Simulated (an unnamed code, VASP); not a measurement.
**Cross-check of RbCaH3 (cubic perovskite-type RbCaH3, size series) between VASP and the unnamed code**

Aim: how closely do two programs agree when they are given the same cell, functional and k mesh? The structure shown is frame 202 of the unnamed code's trajectory.

Method: plane waves, with VASP 6.6.1 beside it; single point at PBE, in the unnamed code.

### Step 1. Set-up

The cell holds 135 atoms: 27 Rb, 27 Ca and 81 H. Cell: a = 13.641 Å, b = 13.641 Å, c = 13.641 Å, α = 90.0°, β = 90.0°, γ = 90.0°. It derives from RbCaH3 (cubic perovskite-type), repeated 3×3×3. As first built, before any earlier steps moved the atoms: cubic perovskite-type RbCaH3 (cell 4.547, 4.547, 4.547, 90, 90, 90), 3 x 3 x 3 conventional cells; every coordinate displaced by a Gaussian of 0.05 A.

### Step 2. The unnamed code: dynamics, PBE

The unnamed code runs on its default PAW (the set named soft_2) files.

This run makes the geometry at which the two programs are then compared.

The input, input.yaml:

```yaml
crystal:
  lattice:
    - [13.641, 0.0, 0.0]
    - [0.0, 13.641, 0.0]
    - [0.0, 0.0, 13.641]
  atoms:
    - { symbol: Rb, position: [0.007, 0.00332, 0.0009] }
    - { symbol: Ca, position: [0.16873, 0.16475, 0.17302] }
    - { symbol: H, position: [0.16411, 0.16166, 0.9957] }
    - { symbol: H, position: [0.00084, 0.16925, 0.17123] }
    - { symbol: H, position: [0.16882, 0.99443, 0.16732] }
    - { symbol: Rb, position: [0.00068, 0.99255, 0.33108] }
    - { symbol: Ca, position: [0.16139, 0.1623, 0.49943] }
    - { symbol: H, position: [0.16719, 0.16449, 0.3274] }
    - { symbol: H, position: [0.9992, 0.16916, 0.50038] }
    - { symbol: H, position: [0.15596, 0.99812, 0.50039] }
    - { symbol: Rb, position: [0.99627, 0.00195, 0.66869] }
    - { symbol: Ca, position: [0.16699, 0.17064, 0.83496] }
    - { symbol: H, position: [0.17156, 0.1688, 0.66619] }
    - { symbol: H, position: [0.99934, 0.16825, 0.84057] }
    - { symbol: H, position: [0.15841, 0.99455, 0.82801] }
    - { symbol: Rb, position: [0.0053, 0.33155, 0.00182] }
    - { symbol: Ca, position: [0.16167, 0.50073, 0.16663] }
    - { symbol: H, position: [0.16163, 0.49328, 0.00102] }
    - { symbol: H, position: [0.99669, 0.50324, 0.16833] }
    - { symbol: H, position: [0.17194, 0.33022, 0.16458] }
    - { symbol: Rb, position: [0.99699, 0.33144, 0.33347] }
    - { symbol: Ca, position: [0.16815, 0.49755, 0.50836] }
    - { symbol: H, position: [0.16972, 0.49824, 0.32863] }
    - { symbol: H, position: [0.00357, 0.50119, 0.4968] }
    - { symbol: H, position: [0.16624, 0.32652, 0.50068] }
    - { symbol: Rb, position: [0.99766, 0.33881, 0.65843] }
    - { symbol: Ca, position: [0.1696, 0.4994, 0.83203] }
    - { symbol: H, position: [0.16501, 0.50029, 0.67431] }
    - { symbol: H, position: [0.99997, 0.49801, 0.82718] }
    - { symbol: H, position: [0.16518, 0.32827, 0.83494] }
[... 99 atom lines left out ...]
    - { symbol: H, position: [0.83951, 0.66401, 0.49835] }
    - { symbol: Rb, position: [0.66535, 0.6639, 0.66644] }
    - { symbol: Ca, position: [0.83816, 0.83071, 0.82537] }
    - { symbol: H, position: [0.83327, 0.82989, 0.66605] }
    - { symbol: H, position: [0.67168, 0.83076, 0.83582] }
    - { symbol: H, position: [0.82937, 0.66398, 0.83664] }
kpoints:
  mp_grid: { grid: [1, 1, 1] }
hamiltonian:
  xc: pbe
scf:
  occupations: { method: gaussian, width: 0.05 }
output:
  forces: true
  stress: true
md:
  timestep: 0.5
  n_steps: 202
  ensemble: nvt_nose_hoover
  temperature: 300
  initial_velocities: maxwell_boltzmann
  seed: 6261
```

Run with:

```console
> dft run input.yaml --threads 4 --pin off --max-ram 15872MiB --backend cpu --events-out ev --progress --plain --runs-dir out
```

Numbers of over 12 decimals in the logs are rounded to 6 here.

What it wrote:

```text
Warning: md: disabling space-group detection — thermal motion breaks the input geometry's symmetry, so no spatial operation reduces the k-mesh or symmetrises the density; time reversal is kept, so that k and −k are solved as one point where they differ and the mesh holds both, and exact exchange and, on two spinor components, a DFT+U term hold to it where the run has them: on two components no moment then forms, and  [...]
Warning: output.stress: scf.convergence.dr2_threshold = 1e-7 eV (the SCF's general default) is looser than the 1.08e-8 eV advised for a printed stress (1e-10 eV for each atom of the cell: 135, of which 108 are counted). What an SCF threshold leaves in a stress goes as its square root, and in the free energy as the threshold itself, and one threshold admits the most on a small cell: [figures from the program's tests c [...]
Engine: dft, aarch64-unknown-linux-gnu
Pseudopotentials: kind: paw
Pseudopotential: Rb, paw, valence charge 9, recommended cutoff 420 eV (normal), Rb.paw
Pseudopotential: Ca, paw, valence charge 10, recommended cutoff 420 eV (normal), Ca.paw
Pseudopotential: H, paw, valence charge 1, recommended cutoff 420 eV (normal), H.paw
Functional definition: PBE
  parameter kappa = 0.804
  parameter beta = 0.066725
  exchange = pbe_x(kappa = kappa, mu = beta*pi^2/3)
  correlation = pbe_c(beta = beta)
Crystal: 135 atoms, lattice volume = 2538.275 Å³
Basis set: ecut = 420 eV, 49509 PW (Γ), exchange–correlation on 192×192×192 points (8 copies of the dense FFT grid, shifted against one another)
Bands: 432, of which v1, the nominal top of the filled ones, is band 297 counted from 1 (296 counted from 0)
Symmetry: 1 space group operations
k-points: 1
Non-local potential: Rb, projectors of the file, l = 0: 3, l = 1: 2, l = 2: 2
Non-local potential: Ca, projectors of the file, l = 0: 3, l = 1: 2, l = 2: 2
Non-local potential: H, projectors of the file, l = 0: 2, l = 1: 1
PAW form: soft (Blöchl's): semilocal exchange-correlation on the pseudo side does not see the compensation charge
PAW one-centre angular grid: Rb, 110 points (default); XC on 64 Gauss nodes
PAW one-centre angular grid: Ca, 110 points (default); XC on 64 Gauss nodes
PAW one-centre angular grid: H, 110 points (default); XC on 64 Gauss nodes
Initial density: superposition of atomic densities (neutral atoms: chi_scale 0, normalization atom), corrected by the library's trained network
Initial wavefunctions: pseudopotential atomic-orbital guess
Functional: x = pbe(κ = 0.804, μ = 0.219515), c = pbe(β = 0.066725)
SCF iter   1: F=—  HF=-138609.950634 eV  |F-HF|=—  |Δ(HF+E_count)|=         —  Δρ=8.68e-4  dr2=3.17e-2  ethr=1.77e-3  ⟨swp⟩=11.0  Hψ=2594  notcnv=0  defer=6
preconditioner: auto → Resta (q_TF=auto, 2.142 Å⁻¹)  ε∞=2.6  [insulator: Δε(μ)=3.813 eV  Ē_g=10.588 eV  σ=0.050 eV  W_gap=1.00  n_scr=436 (ndim 8)  ℏωp=13.3 eV  f_vac=0.000  D(μ)=0.00/eV (n_scr^D=0)  ε∞_Penn≈2.6]
SCF iter   2: F=—  HF=-138609.964367 eV  |F-HF|=—  |Δ(HF+E_count)|=   1.37e-2  Δρ=5.21e-4  dr2=9.60e-3  ethr=5.33e-6  ⟨swp⟩=3.0  Hψ=1037  notcnv=0  defer=58
SCF iter   3: F=—  HF=-138609.965815 eV  |F-HF|=—  |Δ(HF+E_count)|=   1.45e-3  Δρ=1.54e-4  dr2=5.53e-4  ethr=1.62e-6  ⟨swp⟩=2.0  Hψ=560  notcnv=0  defer=58
SCF iter   4: F=—  HF=-138609.965799 eV  |F-HF|=—  |Δ(HF+E_count)|=   1.59e-5  Δρ=4.22e-5  dr2=5.78e-5  ethr=9.31e-8  ⟨swp⟩=2.0  Hψ=398  notcnv=0  defer=58
SCF iter   5: F=—  HF=-138609.966538 eV  |F-HF|=—  |Δ(HF+E_count)|=   7.39e-4  Δρ=1.06e-5  dr2=2.49e-6  ethr=9.73e-9  ⟨swp⟩=2.0  Hψ=560  notcnv=0  defer=58
SCF iter   6: F=—  HF=-138609.966540 eV  |F-HF|=—  |Δ(HF+E_count)|=   1.65e-6  Δρ=3.04e-6  dr2=2.14e-7  ethr=4.19e-10  ⟨swp⟩=2.0  Hψ=603  notcnv=0  defer=58
SCF iter   7: F=-138609.966540 eV  HF=-138609.966540 eV  |F-HF|=1.48e-8  |Δ(HF+E_count)|=   3.21e-7  Δρ=6.71e-7  dr2=1.03e-8  ethr=1.68e-11  ⟨swp⟩=4.0  Hψ=1076  notcnv=0
SCF 1 converged in 7 iterations: F = -138609.966540 eV  dr2 = 1.03e-8
[...]
SCF iter   6: F=-138607.397924 eV  HF=-138607.397924 eV  |F-HF|=1.10e-8  |Δ(HF+E_count)|=   1.93e-7  Δρ=6.91e-7  dr2=1.45e-8  ethr=1.68e-11  ⟨swp⟩=4.0  Hψ=1045  notcnv=0
SCF 203 converged in 6 iterations: F = -138607.397924 eV  dr2 = 1.45e-8
md step   202: t =   101.00 fs  T =   193.6 K  F+E_penalty+E_count = -138607.39792441 eV  E_kin = 3.353693 eV  conserved = -138604.76860048 eV  P_inst = 0.3501 GPa  (6 SCF iters)
SCF converged after 6 iterations
Free energy (F): -138607.397924 eV
Harris-Foulkes:  -138607.397924 eV  (|F-HF|=1.10e-8)
Internal energy: -138607.397924 eV  (E = F + TS)
E sigma→0 (E₀):  -138607.397924 eV
Fermi energy:    4.044498 eV
--- Per-component energies (eV) ---
  E_band       = -7044.033157
  E_kinetic    = 13792.891467
  E_local      = -38564.607401  (includes V_loc(G=0)·N_el)
  E_nonlocal   = 6498.101585
  E_hartree    = 11647.668006
  E_xc         = -7976.951044
  E_vxc        = -9279.918967  (∫ρ·V_xc dr)
  E_paw        = -93897.673330  (= ΣΔE_a)
  E_vpaw       = -2785.742060  (= ΣTr[D̂ρ^β])
  E_aug_tail   = -0.094375  (compensation charges beyond the density's cutoff)
  E_ewald      = -30106.732832
  E_smearing   = -0.000000  (= −TS)
  E_closure    = -0.000000  (closes the sum)
  Σ components = -138607.397924   (vs F -138607.397924, Δ=0.00e0)
--- Forces (eV/Å), atoms counted from 1 ---
  atom   1  Rb    -0.03479226    -0.10839049    -0.00339152
  atom   2  Ca    -0.06615003    -0.37812241     0.27086366
  atom   3  H     -0.00040962     0.01370106     0.30963232
  atom   4  H      0.38454251    -0.03092822    -0.11642768
  atom   5  H      0.02820545    -0.02036036    -0.00484012
  atom   6  Rb    -0.00944221    -0.12912489     0.06417414
  atom   7  Ca     0.03886281    -0.11470670     0.02613559
  atom   8  H     -0.30233293    -0.06900799     0.31539792
  atom   9  H     -0.13451813     0.06275751    -0.10491646
  atom  10  H     -0.03629552    -0.02021039    -0.14377691
  atom  11  Rb     0.17195572    -0.01779374    -0.22307230
  atom  12  Ca     0.10782885    -0.06008903     0.24035444
  atom  13  H     -0.03068435     0.09962281    -0.12986866
  atom  14  H     -0.15142210    -0.00952118     0.15820586
  atom  15  H     -0.16376541     0.41040075    -0.10120418
  atom  16  Rb     0.00203818    -0.24607290     0.13016311
  atom  17  Ca    -0.50418582     0.07754598     0.35235329
  atom  18  H     -0.11066977    -0.11919508    -0.56701140
  atom  19  H      0.18575955    -0.08389870    -0.22894276
  atom  20  H     -0.04366409     0.58463764    -0.12301392
  atom  21  Rb     0.11092178    -0.02309479    -0.18169475
  atom  22  Ca     0.35356831    -0.26539642    -0.10292142
  atom  23  H      0.07956330     0.01143478     0.03240519
  atom  24  H     -0.62260870    -0.07389078     0.04717566
[...]
atom 128  H     -0.26135665     0.19600836    -0.24172066
  atom 129  H      0.21539191     0.12583396     0.06144404
  atom 130  H     -0.02267803    -0.03503751     0.05798026
  atom 131  Rb     0.39332047    -0.02468489    -0.18740134
  atom 132  Ca     0.12054056    -0.14380473    -0.63393792
  atom 133  H     -0.06176757     0.13186406    -0.16685043
  atom 134  H     -0.04402803    -0.06320925     0.21635201
  atom 135  H     -0.12720732    -0.19420004     0.10663598
  max |Σ_I F_I| component: 3.20e-5 eV/Å
--- Stress (GPa, compression-positive) ---
        0.197046       0.020873       0.000989
        0.020873       0.245807       0.029376
        0.000989       0.029376       0.181052
  P = ⅓ Tr σ = 0.2080 GPa (2.080 kbar)
--- MD trajectory: 202 steps, t = 0.0 → 101.0 fs ---
  final state: T = 193.6 K   F+E_penalty+E_count = -138607.39792441 eV   E_kin = 3.353693 eV
  conserved energy: peak-to-peak 2.194e-3 eV (1.625e-5 eV/atom) over 101.0 fs
```

Wall time 36 min (4 threads of Arm Neoverse V2, shared host); peak memory 3.3 GiB.

### Step 3. VASP: single point, PBE

The same cell, functional, mesh and smearing now go to VASP, with its own data sets and cutoff.

Lines of VASP's logs that name or quote its potential files are left out.

The input, INCAR:

```
SYSTEM = RbCaH3
PREC = Accurate
ENCUT = 400
EDIFF = 1E-05
NELM = 200
ISMEAR = 0
SIGMA = 0.05
LREAL = Auto
ALGO = All
GGA = PE
NBANDS = 391
LORBIT = 11
LWAVE = .FALSE.
LCHARG = .FALSE.
ISIF = 2
```

The input, POSCAR:

```
RbCaH3
1.0
   13.6410000000      0.0000000000      0.0000000000
    0.0000000000     13.6410000000      0.0000000000
    0.0000000000      0.0000000000     13.6410000000
Rb Ca H
27 27 81
Direct
    0.0151748406      0.0032622242      0.9974268749
    0.0035921120      0.0024778242      0.3310534418
    0.9943259292      0.9889964079      0.6775896195
    0.9986144711      0.3397991350      0.9967524375
    0.9935268675      0.3271314420      0.3403342863
    0.9972802580      0.3461109889      0.6673557657
    0.9996187963      0.6473718936      0.9990983066
    0.9699802067      0.6757789018      0.3340077707
    0.9973682281      0.6563301811      0.6930430320
    0.3210248516      0.9952129609      0.9893336266
    0.3671871564      0.0085624221      0.3285682868
    0.3502455832      0.9943039367      0.6647020013
    0.3358331501      0.3291620849      0.9969650319
    0.3429000806      0.3409060919      0.3467047870
    0.3344256286      0.3364562715      0.6588006744
    0.3239571879      0.6528626934      0.9907704714
    0.3252767392      0.6666226816      0.3511985925
    0.3277985485      0.6628033135      0.6790851111
    0.6771570999      0.0143098013      0.9959826992
    0.6692177993      0.9950736750      0.3403636097
    0.6425921853      0.0079539623      0.6677223077
    0.6504288542      0.3340004399      0.0077413679
    0.6610292501      0.3506414486      0.3329521296
    0.6555164577      0.3275932849      0.6517703981
    0.6748552159      0.6766366102      0.9911516751
    0.6623341397      0.6970749945      0.3313466755
    0.6442342937      0.6691958068      0.6724140459
    0.1742834103      0.1662927938      0.1585807492
    0.1731764533      0.1625467341      0.4955208562
    0.1703467488      0.1613444762      0.8212227843
[... 99 atom lines left out ...]
    0.8436258339      0.8313906605      0.3388607873
    0.6600689099      0.8299978007      0.4971189795
    0.8218239132      0.6679202405      0.4861007258
    0.8364782641      0.8196099993      0.6795322924
    0.6666813283      0.8314419764      0.8181145077
    0.8408474452      0.6678176087      0.8437211348
```

The input, KPOINTS:

```
Automatic mesh
0
Gamma
1 1 1
0 0 0
```

PAW data sets: Rb_sv, Ca_sv and H (PBE family, release 64).

Run with:

```console
> export OMP_NUM_THREADS=5
> mpirun -np 1 vasp_gam
```

What it wrote:

```text
[banner, memory and clock lines left out]
running    1 mpi-ranks, on    1 nodes
[...]
Offloading initialized ...    1 GPUs detected
[...]
LDA part: xc-table for (Slater+PW92), standard interpolation
 POSCAR, INCAR and KPOINTS ok, starting setup
[...]
entering main loop
       N       E                     dE             d eps       ncg     rms           ort
DAV:   1     0.606764521665E+04    0.60676E+04   -0.27614E+05   391   0.122E+03
DAV:   2     0.163201337214E+03   -0.59044E+04   -0.57011E+04   391   0.365E+02
DAV:   3    -0.401344040672E+03   -0.56455E+03   -0.56200E+03   391   0.108E+02
DAV:   4    -0.438192050959E+03   -0.36848E+02   -0.36763E+02   391   0.254E+01
DAV:   5    -0.441610484979E+03   -0.34184E+01   -0.34175E+01   391   0.608E+00
SDA:   6    -0.372693748128E+03    0.68917E+02   -0.34175E+01   391   0.813E+02   0.000E+00
 gam= 0.000 g(H,U,f)=  0.777E+02 0.362E+01 0.380E-17 ort(H,U,f) = 0.000E+00 0.000E+00 0.000E+00
 gam= 0.000 trial= 0.400  step=  0.5298 mean=  0.4000
[...]
gam= 0.420 trial= 0.557  step=  0.8171 mean=  0.5572
CGA:  19    -0.399140508224E+03   -0.20685E-03   -0.20713E-03   391   0.250E-03  -0.215E-05
 gam= 0.502 g(H,U,f)=  0.246E-03 0.427E-05 0.622E-23 ort(H,U,f) =-0.671E-05 0.456E-05 0.202E-22
 gam= 0.502 trial= 0.583  step=  0.8259 mean=  0.5831
CGA:  20    -0.399140612379E+03   -0.10415E-03   -0.10277E-03   391   0.126E-03   0.114E-04
 gam= 0.503 g(H,U,f)=  0.124E-03 0.192E-05 0.335E-23 ort(H,U,f) = 0.143E-04-0.289E-05-0.284E-22
 gam= 0.503 trial= 0.607  step=  0.7244 mean=  0.6074
CGA:  21    -0.399140660853E+03   -0.48474E-04   -0.47605E-04   391   0.471E-04   0.149E-04
 gam= 0.375 g(H,U,f)=  0.451E-04 0.201E-05 0.266E-22 ort(H,U,f) = 0.159E-04-0.109E-05-0.458E-22
 gam= 0.375 trial= 0.619  step=  0.6935 mean=  0.6191
CGA:  22    -0.399140679389E+03   -0.18536E-04   -0.18257E-04   391   0.182E-04   0.751E-05
 gam= 0.386 g(H,U,f)=  0.174E-04 0.777E-06 0.234E-22 ort(H,U,f) = 0.667E-05 0.842E-06 0.101E-22
 gam= 0.386 trial= 0.627  step=  0.7227 mean=  0.6266
CGA:  23    -0.399140687190E+03   -0.78010E-05   -0.76217E-05   391   0.716E-05   0.373E-05
 gam= 0.394 g(H,U,f)=  0.698E-05 0.176E-06 0.627E-23 ort(H,U,f) = 0.330E-05 0.435E-06 0.153E-22
 gam= 0.394 trial= 0.636  step=  0.7170 mean=  0.6362
 final diagonalization occupied
   1 F= -.39914069E+03 E0= -.39914069E+03  d E =-.792816E-19
```

Parts of OUTCAR (step 3):

```text
  FREE ENERGIE OF THE ION-ELECTRON SYSTEM (eV)
  ---------------------------------------------------
  free  energy   TOTEN  =      -399.1406871898 eV

  energy  without entropy=     -399.1406871898  energy(sigma->0) =     -399.14068719
```

The run ends at a pressure of 0.03 GPa, with forces up to 1.0 eV/Å.

### Step 4. Comparison

Known differences besides the PAW data sets themselves: the cutoff is 420 eV in the unnamed code and 400 eV in VASP (PREC = Accurate, projectors in real space); VASP leaves aspherical gradient terms in its spheres out (LASPH is not set), the unnamed code keeps them. Total energies have different zeros and are not compared.

Forces on 10 of the 135 atoms, picked by the larger force of the two programs (eV/Å; atoms numbered as in POSCAR):

| atom | unnamed code x, y, z | VASP x, y, z |
| --- | --- | --- |
| Ca36 | -0.530, 0.188, -0.445 | -0.536, 0.182, -0.450 |
| Ca39 | -0.278, -0.563, 0.473 | -0.281, -0.574, 0.476 |
| Ca40 | -0.297, -0.295, 0.586 | -0.306, -0.301, 0.593 |
| Ca41 | -0.468, -0.061, 0.880 | -0.475, -0.061, 0.890 |
| Ca46 | -0.138, 0.569, 0.442 | -0.141, 0.572, 0.445 |
| Ca54 | 0.120, -0.144, -0.634 | 0.124, -0.144, -0.639 |
| H70 | 0.111, -0.072, 0.889 | 0.111, -0.071, 0.898 |
| H94 | -0.136, -0.060, -0.689 | -0.136, -0.060, -0.701 |
| H99 | -0.058, 0.940, -0.011 | -0.059, 0.953, -0.011 |
| H119 | 0.658, -0.165, 0.037 | 0.670, -0.165, 0.036 |

The forces differ by 2.9 meV/Å r.m.s., which is 1.2 % of the r.m.s. force of 0.24 eV/Å (both taken over all components).

### Step 5. Results

| Item | Value |
| --- | --- |
| r.m.s. force difference (single point, PBE) | 1.2 % of the r.m.s. force |

In words: The r.m.s. force difference is 1.2 % of the r.m.s. force (single point, PBE), within the 3 % picked in this series as the mark of a large difference. Differences of this kind measure data sets and numerical settings, not the functional's error against experiment.

[Lines on the potential files, build, host, timing and source positions are cut from VASP's logs without a mark.]

[Logs are printed without paths, hosts, clocks, repeated set-up lines and the standing remarks that a program may print on its own settings, such as how far it seeks lower states.]

[Hosts, paths, dates, database ids (printed as entryN), source tags and the programs' standing remarks are cut or masked in the printed files.]
